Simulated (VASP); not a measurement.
# CaMg (Pm-3m) in VASP: notebook, part 2 of 2

VASP 6.6.1.

### 3 Single point, r2SCAN

This run uses another cell than the first one, of 30.22 Å³/atom, 0.969 times its volume.

File POSCAR:

```
CaMg
1.0
    3.9244233349      0.0000000000      0.0000000000
    0.0000000000      3.9244233349      0.0000000000
    0.0000000000      0.0000000000      3.9244233349
Ca Mg
1 1
Direct
    0.0000000000      0.0000000000      0.0000000000
    0.5000000000      0.5000000000      0.5000000000
```

File INCAR.step1:

```
SYSTEM = CaMg
ALGO = Normal ; EDIFF = 1E-4
ENCUT = 520 ; GGA = PE
ISMEAR = 0 ; LASPH = .TRUE.
LCHARG = .FALSE. ; LREAL = .FALSE.
LWAVE = .TRUE. ; NBANDS = 13
NELM = 100 ; PREC = Accurate
SIGMA = 0.1
```

File INCAR.step2:

```
SYSTEM = CaMg
ALGO = Normal ; EDIFF = 1E-6
ENCUT = 520 ; ISIF = 2
ISMEAR = 0 ; ISTART = 1
LASPH = .TRUE. ; LCHARG = .FALSE.
LMIXTAU = .TRUE. ; LREAL = .FALSE.
LWAVE = .FALSE. ; METAGGA = R2SCAN
NBANDS = 13 ; NELM = 100
PREC = Accurate ; SIGMA = 0.1
```

File KPOINTS:

```
k-points
0
G
  10 10 10
  0 0 0
```

Potentials or basis: VASP PAW PBE potentials, release 64 (Ca_sv, Mg).

Run with:

```
cat potpaw_PBE.64/Ca_sv/POTCAR potpaw_PBE.64/Mg/POTCAR > POTCAR
cp INCAR.step1 INCAR
mpirun -np 1 vasp_std > vasp.out
cp INCAR.step2 INCAR
mpirun -np 1 vasp_std > vasp.out
```

OUTCAR:

```text
SYSTEM = CaMg
   EDIFF = 1E-6
   ENCUT = 520
   ISIF = 2
   ISMEAR = 0
   ISTART = 1
   LASPH = .TRUE.
   LREAL = .FALSE.
   METAGGA = R2SCAN
   NELM = 100
   PREC = Accurate

 ion  position               nearest neighbor table
   1  0.000  0.000  0.000-   2 3.40   2 3.40   2 3.40   2 3.40   2 3.40   2 3.40   2 3.40   2 3.40

   2  0.500  0.500  0.500-   1 3.40   1 3.40   1 3.40   1 3.40   1 3.40   1 3.40   1 3.40   1 3.40

  LATTYP: Found a simple cubic cell.
 ALAT       =     3.9244233349

  Lattice vectors:

 A1 = (   3.9244233349,   0.0000000000,   0.0000000000)
 A2 = (   0.0000000000,   3.9244233349,   0.0000000000)
 A3 = (   0.0000000000,   0.0000000000,   3.9244233349)

Analysis of symmetry for initial positions (statically):
=====================================================================
 Subroutine PRICEL returns:
 Original cell was already a primitive cell.

 Routine SETGRP: Setting up the symmetry group for a
 simple cubic supercell.

 Subroutine GETGRP returns: Found 48 space group operations
 (whereof 48 operations were pure point group operations)
 out of a pool of 48 trial point group operations.

The static configuration has the point symmetry O_h .

Analysis of symmetry for dynamics (positions and initial velocities):
=====================================================================
 Subroutine PRICEL returns:
 Original cell was already a primitive cell.

 Routine SETGRP: Setting up the symmetry group for a
 simple cubic supercell.

 Subroutine GETGRP returns: Found 48 space group operations
 (whereof 48 operations were pure point group operations)
 out of a pool of 48 trial point group operations.

The dynamic configuration has the point symmetry O_h .

 Subroutine INISYM returns: Found 48 space group operations
 (whereof 48 operations are pure point group operations),
 and found     1 'primitive' translations

----------------------------------------------------------------------------------------

                                     Primitive cell

  volume of cell :      60.4404

  direct lattice vectors                    reciprocal lattice vectors
     3.924423335  0.000000000  0.000000000     0.254814508  0.000000000  0.000000000
     0.000000000  3.924423335  0.000000000     0.000000000  0.254814508  0.000000000
     0.000000000  0.000000000  3.924423335     0.000000000  0.000000000  0.254814508

  length of vectors
     3.924423335  3.924423335  3.924423335     0.254814508  0.254814508  0.254814508

  position of ions in fractional coordinates (direct lattice)
     0.000000000  0.000000000  0.000000000
     0.500000000  0.500000000  0.500000000

  ion indices of the primitive-cell ions
   primitive index   ion index
                 1           1
                 2           2

----------------------------------------------------------------------------------------

 KPOINTS: k-points

Automatic generation of k-mesh.
 Grid dimensions read from file:
 generate k-points for:   10   10   10

 Generating k-lattice:

  Cartesian coordinates                     Fractional coordinates (reciprocal lattice)
     0.025481451  0.000000000  0.000000000     0.100000000  0.000000000  0.000000000
     0.000000000  0.025481451  0.000000000     0.000000000  0.100000000  0.000000000
     0.000000000  0.000000000  0.025481451     0.000000000  0.000000000  0.100000000

[... 40 lines left out ...]
   total plane-waves  NPLWV =  27000
   dimension x,y,z NGX =    30 NGY =   30 NGZ =   30
   dimension x,y,z NGXF=    60 NGYF=   60 NGZF=   60
   ions per type =               1   1
   NGX,Y,Z   is equivalent  to a cutoff of  12.71, 12.71, 12.71 a.u.
   NGXF,Y,Z  is equivalent  to a cutoff of  25.42, 25.42, 25.42 a.u.
 SYSTEM =  CaMg
   PREC   = accura    normal or accurate (medium, high low for compatibility)
   ISTART =      1    job   : 0-new  1-cont  2-samecut
   ICHARG =      0    charge: 1-file 2-atom 10-const
   ISPIN  =      1    spin polarized calculation?
   LNONCOLLINEAR =      F non collinear calculations
   LSORBIT =      F    spin-orbit coupling
   LASPH  =      T    aspherical Exc in radial PAW
   ENCUT  =  520.0 eV  38.22 Ry    6.18 a.u.   7.30  7.30  7.30*2*pi/ulx,y,z
   NELM   =    100;   NELMIN=  2; NELMDL=  0     # of ELM steps
   EDIFF  = 0.1E-05   stopping-criterion for ELM
   LREAL  =      F    real-space projection
   EDIFFG = 0.1E-04   stopping-criterion for IOM
   NSW    =      0    number of steps for IOM
   IBRION =     -1    ionic relax: 0-MD 1-quasi-New 2-CG
   NFREE  =      0    steps in history (QN), initial steepest desc. (CG)
   ISIF   =      2    stress and relaxation
   ISYM   =      2    0-nonsym 1-usesym 2-fastsym
   POTIM  = 0.5000    time-step for ionic-motion
   TEBEG  =    0.0;   TEEND  =   0.0 temperature during run
   PSTRESS=    0.0 pullay stress
   NELECT =      12.0000    total number of electrons
   NUPDOWN=      -1.0000    fix difference up-down
   EMIN   =  10.00;   EMAX   =-10.00  energy-range for DOS
   EFERMI =   0.00;   METHOD = LEGACY
   ISMEAR =     0;   SIGMA  =   0.10  broadening in eV -4-tet -1-fermi 0-gaus
   EFERMI_NEDOS =   21; number of points for ismear=-14 and -15
   IALGO  =     38    algorithm
   IMIX   =      4    mixing-type and parameters
     AMIX     =   0.40;   BMIX     =  1.00
     AMIX_MAG =   1.60;   BMIX_MAG =  1.00
  volume/ion in A,a.u.               =      30.22       203.94
  Fermi-wavevector in a.u.,A,eV,Ry     =   0.955050  1.804783 12.410150  0.912120
  Thomas-Fermi vector in A             =   2.083852
   LORBIT       =      0    0 simple, 1 ext, 2 COOP (PROOUT), +10 PAW based schemes
   METAGGA = R2SCAN    functional components
   LHFCALC =     F    Hartree Fock is set to
   AEXX    =    0.0000 exact exchange contribution
   IVDW    =     0    specifies the selected vdW correction
   LEPSILON=     F    determine dielectric tensor
   LRPA    =     F    only Hartree local field effects (RPA)
 non-spin polarized calculation
 Gauss-broadening in eV      SIGMA  =   0.10
  energy-cutoff  :      520.00
  volume of cell :       60.44
 maximum number of plane-waves:      1650
 NGX is ok and might be reduce to    30
   NGX = 15   NGY = 15   NGZ = 15

 number of electron      12.0000002 magnetization

 Free energy of the ion-electron system (eV)
  ---------------------------------------------------
  ext. energy  EPLUGINS =         0.00000000
  ---------------------------------------------------
  free energy    TOTEN  =       -11.33293206 eV

  energy without entropy =      -11.32314843  energy(sigma->0) =      -11.32804025

 E-fermi :   2.2858     XC(G=0):  -8.7756

 val. band max:        2.2823092448   @ k =   0.5000   0.4000   0.2000
 cond. band min:       2.3190547308   @ k =   0.3000   0.3000   0.0000
 fundamental gap:      0.0367454860
 Fermi energy:         2.2858313462

 k-point     1 :       0.0000    0.0000    0.0000
  band No.  band energies     occupation
      1     -40.8489      2.00000
      2     -20.9463      2.00000
      3     -20.9463      2.00000
      4     -20.9463      2.00000
      5      -3.2101      2.00000
      6       3.5191      0.00000
      7       3.5191      0.00000
      8       6.6739      0.00000
      9       6.6739      0.00000
     10       6.6739      0.00000
     11       6.7277      0.00000
     12       6.7277      0.00000
     13       6.7277      0.00000
[... 354 lines left out ...]
  band No.  band energies     occupation
      1     -40.8448      2.00000
      2     -20.9988      2.00000
      3     -20.9487      2.00000
      4     -20.9481      2.00000
      5      -2.0144      2.00000
      6       1.7665      2.00000
      7       3.7812      0.00000
      8       4.9835      0.00000
      9       5.1367      0.00000
     10       6.3502      0.00000
     11       7.0643      0.00000
     12       8.5145      0.00000
     13       8.6461      0.00000

 [... further k-points ...]

------------------------ aborting loop because EDIFF is reached ----------------------------------------

  FORCE on cell =-STRESS in cart. coord.  units (eV):
  Direction    XX          YY          ZZ          XY          YZ          ZX
  --------------------------------------------------------------------------------------
  -------------------------------------------------------------------------------------
  Total        0.3803236      0.3803236      0.3803236      0.0000000      0.0000000     -0.0000000
  in kB       10.0817580     10.0817580     10.0817580      0.0000000      0.0000000     -0.0000000
  external PRESSURE =      10.0817580 kB  Pullay stress =       0.0000000 kB

 VOLUME and BASIS-vectors are now :
 -----------------------------------------------------------------------------
  energy-cutoff  :      520.00
  volume of cell :       60.44
      direct lattice vectors                 reciprocal lattice vectors
     3.924423335  0.000000000  0.000000000     0.254814508  0.000000000  0.000000000
     0.000000000  3.924423335  0.000000000     0.000000000  0.254814508  0.000000000
     0.000000000  0.000000000  3.924423335     0.000000000  0.000000000  0.254814508

 POSITION                                       TOTAL-FORCE (eV/Angst)
 -----------------------------------------------------------------------------------
      0.00000      0.00000      0.00000         0.000000      0.000000      0.000000
      1.96221      1.96221      1.96221         0.000000      0.000000      0.000000
 -----------------------------------------------------------------------------------
    total drift:                                0.000000     -0.000000     -0.000000

  FREE ENERGIE OF THE ION-ELECTRON SYSTEM (eV)
  ---------------------------------------------------
  free  energy   TOTEN  =       -11.3329320646 eV

  energy  without entropy=      -11.3231484280  energy(sigma->0) =      -11.32804025
```

Wall time 73 s (1 thread of Intel Xeon 6975P-C (Granite Rapids), shared host); peak memory 0.2 GiB.

What came out:

```
Free energy            : -11.3329 eV
Pressure               : 1.0 GPa
Band gap on the k mesh : none (metal or under the smearing width)
```

Caveat: the PAW data sets were made with another functional, which shifts forces and pressure a little.

### 4 Relaxation of cell and atoms, r2SCAN, target pressure 1 GPa, at which the enthalpy is minimised

This run uses another cell than the first one, of 30.99 Å³/atom, 0.993 times its volume.

File POSCAR:

```
CaMg
1.0
    3.9572900515      0.0000000000      0.0000000000
    0.0000000000      3.9572900515      0.0000000000
    0.0000000000      0.0000000000      3.9572900515
Ca Mg
1 1
Direct
    0.0000000000      0.0000000000      0.0000000000
    0.5000000000      0.5000000000      0.5000000000
```

File INCAR.step1:

```
SYSTEM = CaMg
PREC = Accurate
ENCUT = 600
ISMEAR = 0
SIGMA = 0.1
LREAL = .False.
LASPH = .True.
NELM = 100
GGA = PE
ALGO = Normal
EDIFF = 1E-4
LWAVE = .True.
LCHARG = .False.
```

File INCAR.step2:

```
SYSTEM = CaMg
PREC = Accurate
ENCUT = 600
EDIFF = 1E-6
ISMEAR = 0
SIGMA = 0.1
LREAL = .False.
LASPH = .True.
NELM = 100
ALGO = Normal
ISIF = 3
LWAVE = .False.
LCHARG = .False.
METAGGA = R2SCAN
LMIXTAU = .True.
IBRION = 2
NSW = 70
EDIFFG = -0.008
PSTRESS = 10.0
ISTART = 1
```

File KPOINTS:

```
Automatic mesh
0
Gamma
  10 10 10
  0 0 0
```

Run with:

```
cat potpaw_PBE.64/Ca_sv/POTCAR potpaw_PBE.64/Mg/POTCAR > POTCAR
cp INCAR.step1 INCAR
mpirun -np 1 vasp_std > vasp.out
cp INCAR.step2 INCAR
mpirun -np 1 vasp_std > vasp.out
```

It took 1.7 min on 1 thread of Intel Xeon 6975P-C (Granite Rapids), shared host; peak memory 0.23 GiB.

Results (log left out):

```yaml
Free_energy: -11.3350 eV
Relaxed_volume: 30.24 Å³/atom
Relaxed_cell: a = 3.925 Å, b = 3.925 Å, c = 3.925 Å, α = 90.00°, β = 90.00°, γ = 90.00°
Space_group_after_relaxing_to_0.05_Å: Pm-3m (No. 221)
Energy_change_on_relaxing_the_enthalpy_is_what_falls: +3.0 meV/atom
Ionic_steps: 3
Pressure_after_relaxing: 1.0 GPa
Band_gap_on_the_k_mesh: none (metal or under the smearing width)
```

The path:
| step | energy change (eV) | largest force (eV/Å) | pressure (GPa) | volume (Å³) |
| --- | --- | --- | --- | --- |
| 1 | 0.0000 | 0.0000 | 0.31 | 61.97 |
| 2 | 0.0043 | 0.0000 | 0.85 | 60.78 |
| 3 | 0.0060 | 0.0000 | 0.96 | 60.49 |

Final structure:
```
Ca Mg
1.0
     3.92545    0.00000    0.00000
     0.00000    3.92545    0.00000
     0.00000    0.00000    3.92545
Ca Mg
1 1
Direct
  0.00000 0.00000 0.00000
  0.50000 0.50000 0.50000
```

Levels at points of the mesh, in eV from the Fermi level:
| k point | band 4 | band 5 | band 6 | band 7 | band 8 | band 9 |
| --- | --- | --- | --- | --- | --- | --- |
| (0.00, 0.00, 0.00) | -23.23 | -5.49 | 1.23 | 1.23 | 4.39 | 4.39 |
| (0.50, 0.00, 0.00) | -23.22 | -3.12 | -2.56 | 2.13 | 2.67 | 2.67 |
| (0.50, 0.50, 0.00) | -23.22 | -1.88 | -0.38 | -0.38 | 0.54 | 3.30 |
| (0.50, 0.50, 0.50) | -23.29 | -0.29 | -0.29 | -0.29 | 1.88 | 2.97 |

Caveat: the cell is relaxed towards a set pressure, so the enthalpy falls and the energy may rise; the PAW data sets were made with another functional, which shifts forces and pressure a little.

### 5 Single point, r2SCAN

File POSCAR:

```
CaMg
1.0
    3.9661380000      0.0000000000      0.0000000000
    0.0000000000      3.9661380000      0.0000000000
    0.0000000000      0.0000000000      3.9661380000
Ca Mg
1 1
Direct
    0.0000000000      0.0000000000      0.0000000000
    0.5000000000      0.5000000000      0.5000000000
```

File INCAR.step1:

```
SYSTEM = CaMg
ALGO = Normal
EDIFF = 1E-4
ENCUT = 520
GGA = PE
ISMEAR = 0
LASPH = .True.
LCHARG = .False.
LREAL = .False.
LWAVE = .True.
NBANDS = 13
NELM = 100
PREC = Accurate
SIGMA = 0.1
```

File INCAR.step2:

```
SYSTEM = CaMg
ALGO = Normal
EDIFF = 1E-6
ENCUT = 520
ISIF = 2
ISMEAR = 0
ISTART = 1
LASPH = .True.
LCHARG = .True.
LELF = .True.
LMIXTAU = .True.
LREAL = .False.
LVHAR = .True.
LWAVE = .False.
METAGGA = R2SCAN
NBANDS = 13
NELM = 100
PREC = Accurate
SIGMA = 0.1
```

File KPOINTS:

```
k-points
0
Gamma
  4 4 4
  0 0 0
```

Run with:

```
cat potpaw_PBE.64/Ca_sv/POTCAR potpaw_PBE.64/Mg/POTCAR > POTCAR
cp INCAR.step1 INCAR
mpirun -np 1 vasp_std > vasp.out
cp INCAR.step2 INCAR
mpirun -np 1 vasp_std > vasp.out
```

Wall time 18 s (1 thread of Intel Xeon 6975P-C (Granite Rapids), shared host); peak memory 0.17 GiB.

Results (log left out):

* Free energy: -11.2556 eV
* Pressure: 0.1 GPa
* Band gap on the k mesh: none (metal or under the smearing width)

Levels at points of the mesh, in eV from the Fermi level:
```
           k point  band 4  band 5  band 6  band 7  band 8  band 9
(0.00, 0.00, 0.00)  -23.60   -5.71    0.95    0.95    4.02    4.02
(0.50, 0.00, 0.00)  -23.60   -3.39   -2.82    1.81    2.35    2.35
(0.50, 0.50, 0.00)  -23.59   -2.14   -0.69   -0.69    0.23    2.97
(0.50, 0.50, 0.50)  -23.66   -0.54   -0.54   -0.54    1.45    2.58
```

Caveat: the k mesh is coarse (spacing up to 0.40 Å⁻¹), so the values aren't converged; the PAW data sets were made with another functional, which shifts forces and pressure a little.

### 6 The runs side by side

| task | cell | k mesh | cutoff (eV) | target pressure | mesh quality | gap on the mesh (eV) | pressure (GPa) |
| --- | --- | --- | --- | --- | --- | --- | --- |
| relaxation of cell and atoms | relaxed | 10 × 10 × 10 | 600 | - | not flagged | none | 0.0 |
| single point | Pm-3m, 30.22 Å³/atom | 10 × 10 × 10 | 520 | - | not flagged | none | 1.0 |
| relaxation of cell and atoms | relaxed to 1 GPa | 10 × 10 × 10 | 600 | 1 GPa | not flagged | none | 1.0 |
| single point | Pm-3m, 31.19 Å³/atom | 4 × 4 × 4 | 520 | - | coarse | none | 0.1 |

Alike in all rows: level r2SCAN; potentials or basis VASP PAW PBE potentials, release 64 (Ca_sv, Mg); no spin polarisation; smearing gaussian 0.1 eV.

Caveats: some runs use coarse meshes; the PAW data sets were made with another functional, which shifts forces and pressure a little; the cell is relaxed towards a set pressure, so the enthalpy falls and the energy may rise (some runs).

Absolute energies hang on the potentials; compare differences alone.
